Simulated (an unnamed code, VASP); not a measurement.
**Cross-check of Ba2TeSe between VASP and the unnamed code**

Wanted: the spread between two codes on one cell, functional and k mesh. The cell is invented: As first built, before any earlier steps moved the atoms: it takes the TePb2Se structure with some of its atoms replaced by other elements, volume scaled by an estimate. It may not be a known or stable phase. The cell comes out of the VASP series on this material, whose earlier steps may have relaxed, scaled or displaced it; both programs get it as it stands.

Method: plane waves, with VASP 6.6.1 beside it; relaxation of cell and atoms at RPBE, in the unnamed code.

## Step 1: The structure

It takes space group R-3m (No. 166, trigonal). Conventional cell: a = 4.933 Å, b = 4.933 Å, c = 24.222 Å, α = 90.00°, β = 90.00°, γ = 120.00°. Nearest to Ba lie 3 Se at 3.43 Å and 3 Te at 3.56 Å. Te has 6 Ba at 3.56 Å nearest. Se has 6 Ba at 3.43 Å nearest. As first built, before any earlier steps moved the atoms: sites of the TePb2Se structure (space group 166) filled with other elements, volume scaled by an estimate. Farther neighbours and most contacts between anions are not listed.

As a file:

```cif
data_structure
_symmetry_space_group_name_H-M 'P 1'
_symmetry_Int_Tables_number 1
_cell_length_a 8.5616
_cell_length_b 8.5616
_cell_length_c 8.5616
_cell_angle_alpha 33.490
_cell_angle_beta 33.490
_cell_angle_gamma 33.490
_cell_volume 170.18
loop_
_atom_site_label
_atom_site_type_symbol
_atom_site_fract_x
_atom_site_fract_y
_atom_site_fract_z
_atom_site_occupancy
Ba1 Ba 0.74533 0.74533 0.74533 1
Ba2 Ba 0.25467 0.25467 0.25467 1
Te3 Te 0.50000 0.50000 0.50000 1
Se4 Se 0.00000 0.00000 0.00000 1
```

## Step 2: VASP: relaxation of cell and atoms, RPBE

The relaxed volume is the usual yardstick between codes: its relative difference is about their pressure difference at one cell divided by the bulk modulus.

Lines of VASP's logs that name or quote its potential files are left out.

The input, INCAR:

```
SYSTEM = Ba2TeSe
PREC = Accurate
ENCUT = 400
EDIFF = 1E-06
NELM = 100
ISMEAR = 0
SIGMA = 0.05
LREAL = .FALSE.
ALGO = Normal
GGA = RP
NBANDS = 22
LORBIT = 11
LWAVE = .FALSE.
LCHARG = .FALSE.
KPAR = 2
IBRION = 2
NSW = 60
ISIF = 3
EDIFFG = -0.01
```

The input, POSCAR:

```
Ba2TeSe
1.0
    2.4666814261      1.4241387789      8.0739036633
   -2.4666814261      1.4241387789      8.0739036633
    0.0000000000     -2.8482775577      8.0739036633
Ba Te Se
2 1 1
Direct
    0.7453289299      0.7453289299      0.7453289299
    0.2546710701      0.2546710701      0.2546710701
    0.5000000000      0.5000000000      0.5000000000
    0.0000000000      0.0000000000      0.0000000000
```

The input, KPOINTS:

```
Automatic mesh
0
Gamma
5 5 5
0 0 0
```

The projector-augmented-wave data sets are Ba_sv, Te and Se (PBE family, release 64).

Started as:

```sh
> mpirun -np 2 vasp_std
```

Numbers of over 12 decimals in the logs are rounded to 6 here.

Output:

```text
[banner, memory and clock lines left out]
running    2 mpi-ranks, on    1 nodes
 distrk:  each k-point on    1 cores,    2 groups
 distr:  one band on    1 cores,    1 groups

 POSCAR found type information on POSCAR BaTeSe
 POSCAR found :  3 types and       4 ions
|                                                                             |
|               ----> ADVICE to this user running VASP <----                  |
|                                                                             |
|     You enforced a specific xc type in the INCAR file but a different       |
|     [... a line on the potential file left out ...]
|     I HOPE YOU KNOW WHAT YOU ARE DOING!                                     |
|                                                                             |

 LDA part: xc-table for (Slater+PW92), standard interpolation
 POSCAR, INCAR and KPOINTS ok, starting setup
 FFT: planning ... GRIDC
 FFT: planning ... GRID_SOFT
 FFT: planning ... GRID
 WAVECAR not read
 entering main loop
       N       E                     dE             d eps       ncg     rms          rms(c)
DAV:   1     0.185478629226E+03    0.18548E+03   -0.11286E+04   836   0.985E+02
DAV:   2    -0.299272026421E+01   -0.18847E+03   -0.17889E+03  1092   0.202E+02
DAV:   3    -0.168137660129E+02   -0.13821E+02   -0.13749E+02  1152   0.600E+01
DAV:   4    -0.173356491183E+02   -0.52188E+00   -0.52149E+00  1318   0.101E+01
DAV:   5    -0.173407952917E+02   -0.51462E-02   -0.51456E-02  1070   0.109E+00    0.515E+00
DAV:   6    -0.169155126598E+02    0.42528E+00   -0.96649E-01  1028   0.392E+00    0.345E+00
DAV:   7    -0.169598585183E+02   -0.44346E-01   -0.61662E-01  1204   0.319E+00    0.149E+00
DAV:   8    -0.169881863976E+02   -0.28328E-01   -0.77998E-02  1048   0.140E+00    0.327E-01
DAV:   9    -0.169953573051E+02   -0.71709E-02   -0.10855E-02  1040   0.616E-01    0.146E-01
DAV:  10    -0.169988259939E+02   -0.34687E-02   -0.40246E-03  1022   0.322E-01    0.743E-02
DAV:  11    -0.169999003764E+02   -0.10744E-02   -0.21059E-03  1022   0.225E-01    0.281E-02
DAV:  12    -0.169999396735E+02   -0.39297E-04   -0.14319E-04  1240   0.519E-02    0.127E-02
DAV:  13    -0.169999553916E+02   -0.15718E-04   -0.43769E-05  1034   0.315E-02    0.610E-03
DAV:  14    -0.169999566509E+02   -0.12593E-05   -0.33066E-06   936   0.806E-03    0.372E-03
DAV:  15    -0.169999571561E+02   -0.50524E-06   -0.43803E-07   730   0.447E-03
   1 F= -.16999957E+02 E0= -.16999957E+02  d E =-.170000E+02
 curvature:   0.00 expect dE= 0.000E+00 dE for cont linesearch  0.000E+00
 trial: gam= 0.00000 g(F)=  0.147E-04 g(S)=  0.159E-04 ort = 0.000E+00 (trialstep = 0.100E+01)
 search vector abs. value=  0.306E-04
 bond charge predicted
       N       E                     dE             d eps       ncg     rms          rms(c)
DAV:   2    -0.169999981002E+02    0.47237E-05   -0.63191E-05  1054   0.451E-02    0.114E-02
DAV:   3    -0.169999945862E+02    0.35139E-05   -0.61655E-06  1046   0.149E-02    0.394E-03
DAV:   4    -0.169999947143E+02   -0.12806E-06   -0.85610E-07   730   0.558E-03
   2 F= -.16999995E+02 E0= -.16999995E+02  d E =-.375581E-04
 trial-energy change:   -0.000038  1 .order   -0.000025   -0.000031   -0.000020
 step:   2.8089(harm=  2.8089)  dis= 0.00167  next Energy=   -17.000000 (dE=-0.429E-04)
 reached required accuracy - stopping structural energy minimisation
```

OUTCAR, selected parts (step 2):

```text
ion  position               nearest neighbor table
   1  0.745  0.745  0.745-   4 3.43   4 3.43   4 3.43   3 3.56   3 3.56   3 3.56
   2  0.255  0.255  0.255-   4 3.43   4 3.43   4 3.43   3 3.56   3 3.56   3 3.56
   3  0.500  0.500  0.500-   2 3.56   1 3.56   2 3.56   2 3.56   1 3.56   1 3.56
   4  0.000  0.000  0.000-   1 3.43   2 3.43   1 3.43   1 3.43   2 3.43   2 3.43

  LATTYP: Found a trigonal (rhomboedric) cell.
 ALAT       =     8.5615774764
 COS(alpha) =     0.8339845371

 Subroutine GETGRP returns: Found 12 space group operations
 (whereof 12 operations were pure point group operations)

The static configuration has the point symmetry D_3d.

 Found     19 irreducible k-points:

   k-points           NKPTS =     19   k-points in BZ     NKDIM =     19   number of bands    NBANDS=     22

   dimension x,y,z NGX =    56 NGY =   56 NGZ =   56
   dimension x,y,z NGXF=   112 NGYF=  112 NGZF=  112

   ENCUT  =  400.0 eV  29.40 Ry    5.42 a.u.  13.96 13.96 13.96*2*pi/ulx,y,z

   NELECT =      32.0000    total number of electrons

 k-points in reciprocal lattice and weights: Automatic mesh
   0.00000000  0.00000000  0.00000000       0.008
   0.20000000 -0.00000000 -0.00000000       0.048
   0.40000000  0.00000000  0.00000000       0.048
   0.20000000  0.20000000  0.00000000       0.048
   0.40000000  0.20000000  0.00000000       0.096
  -0.40000000  0.20000000 -0.00000000       0.096
  -0.20000000  0.20000000  0.00000000       0.048
   0.40000000  0.40000000  0.00000000       0.048
  -0.40000000  0.40000000  0.00000000       0.048
[...]
0.40000000  0.40000000  0.40000000       0.016
  -0.40000000  0.40000000  0.40000000       0.048

 average (electrostatic) potential at core
       1 -37.7940       2 -37.7940       3 -90.9134       4 -54.9439

 E-fermi :   1.8736

 k-point     1 :       0.0000    0.0000    0.0000
  band No.  band energies     occupation
    ...
     12       0.4628      2.00000
     13       0.4628      2.00000
     14       1.4836      2.00000
     15       1.5960      2.00000
     16       1.5960      2.00000
     17       4.3111      0.00000
     18       4.8099      0.00000
     19       4.8099      0.00000
     20       4.8113      0.00000
     21       5.4038      0.00000
    ...

 k-point     2 :       0.2000   -0.0000   -0.0000
  band No.  band energies     occupation
    ...
     12       0.4437      2.00000
     13       0.5252      2.00000
     14       0.7967      2.00000
     15       1.2119      2.00000
     16       1.3739      2.00000
     17       4.5545      0.00000
     18       4.9748      0.00000
     19       5.4520      0.00000
     20       5.4603      0.00000
     21       5.6613      0.00000
    ...

 k-point     3 :       0.4000    0.0000    0.0000
  band No.  band energies     occupation
    ...
     12       0.2413      2.00000
     13       0.6077      2.00000
     14       0.6239      2.00000
     15       0.8058      2.00000
     16       1.1063      2.00000
     17       4.3885      0.00000
     18       4.8090      0.00000
     19       6.1239      0.00000
     20       6.3913      0.00000
     21       6.5463      0.00000
    ...

  Total       -0.0064517     -0.0064517      0.0223790      0.0000000      0.0000000      0.0000000
  in kB       -0.0607509     -0.0607508      0.2107248      0.0000000      0.0000000      0.0000000
  external PRESSURE =       0.0297410 kB  Pullay stress =       0.0000000 kB

  energy-cutoff  :      400.00
  volume of cell :      170.15
      direct lattice vectors                 reciprocal lattice vectors
     2.466126364  1.423818314  8.076328083     0.202747113  0.117056134  0.041272882
    -2.466126364  1.423818314  8.076328083    -0.202747113  0.117056134  0.041272882
     0.000000000 -2.847636628  8.076328083     0.000000000 -0.234112267  0.041272882

 POSITION                                       TOTAL-FORCE (eV/Angst)
 -----------------------------------------------------------------------------------
      0.00000      0.00000     18.05916        -0.000000      0.000000      0.008448
      0.00000      0.00000      6.16983        -0.000000     -0.000000     -0.008448
      0.00000      0.00000     12.11449         0.000000      0.000000     -0.000000
     -2.46613     -1.42382     16.15266        -0.000000      0.000000     -0.000000
 -----------------------------------------------------------------------------------
    total drift:                                0.000000     -0.000000      0.000000

  FREE ENERGIE OF THE ION-ELECTRON SYSTEM (eV)
  ---------------------------------------------------
  free  energy   TOTEN  =       -16.9999947143 eV

  energy  without entropy=      -16.9999947143  energy(sigma->0) =      -16.99999471

 reached required accuracy - stopping structural energy minimisation

 total charge
# of ion       s       p       d       tot
------------------------------------------
    1        2.008   5.625   0.235   7.869
    2        2.008   5.625   0.235   7.869
    3        1.335   2.129   0.003   3.467
    4        1.432   2.421   0.002   3.855
--------------------------------------------------
tot          6.783  15.800   0.475  23.058

[... 3 further parts left out ...]
```

CONTCAR:

```
Ba2TeSe
   1.00000000000000
     2.4661263638166657    1.4238183138157170    8.0763280829188790
    -2.4661263638166657    1.4238183138157170    8.0763280829188790
     0.0000000000000000   -2.8476366275314264    8.0763280829188737
  Ba              Te              Se
     2     1     1
Direct
     0.7453535017897108    0.7453535017897108    0.7453535017897108
     0.2546464982102891    0.2546464982102891    0.2546464982102891
     0.5000000000000000    0.5000000000000000    0.5000000000000000
     0.0000000000000000    1.0000000000000000    1.0000000000000000
```

Harder data sets than Ba_sv exist (the GW ones), and pressures, volumes and forces can shift noticeably with them. The run keeps the 12 symmetry operations of its start, so it cannot find a distortion of lower symmetry.

(Continued in part 2 of 2.)

[Lines on the potential files, build, host, timing and source positions are cut from VASP's logs without a mark.]

[Logs are printed without paths, hosts, clocks, repeated set-up lines and the standing remarks that a program may print on its own settings, such as how far it seeks lower states.]

[Hosts, paths, dates, database ids (printed as entryN), source tags and the programs' standing remarks are cut or masked in the printed files.]
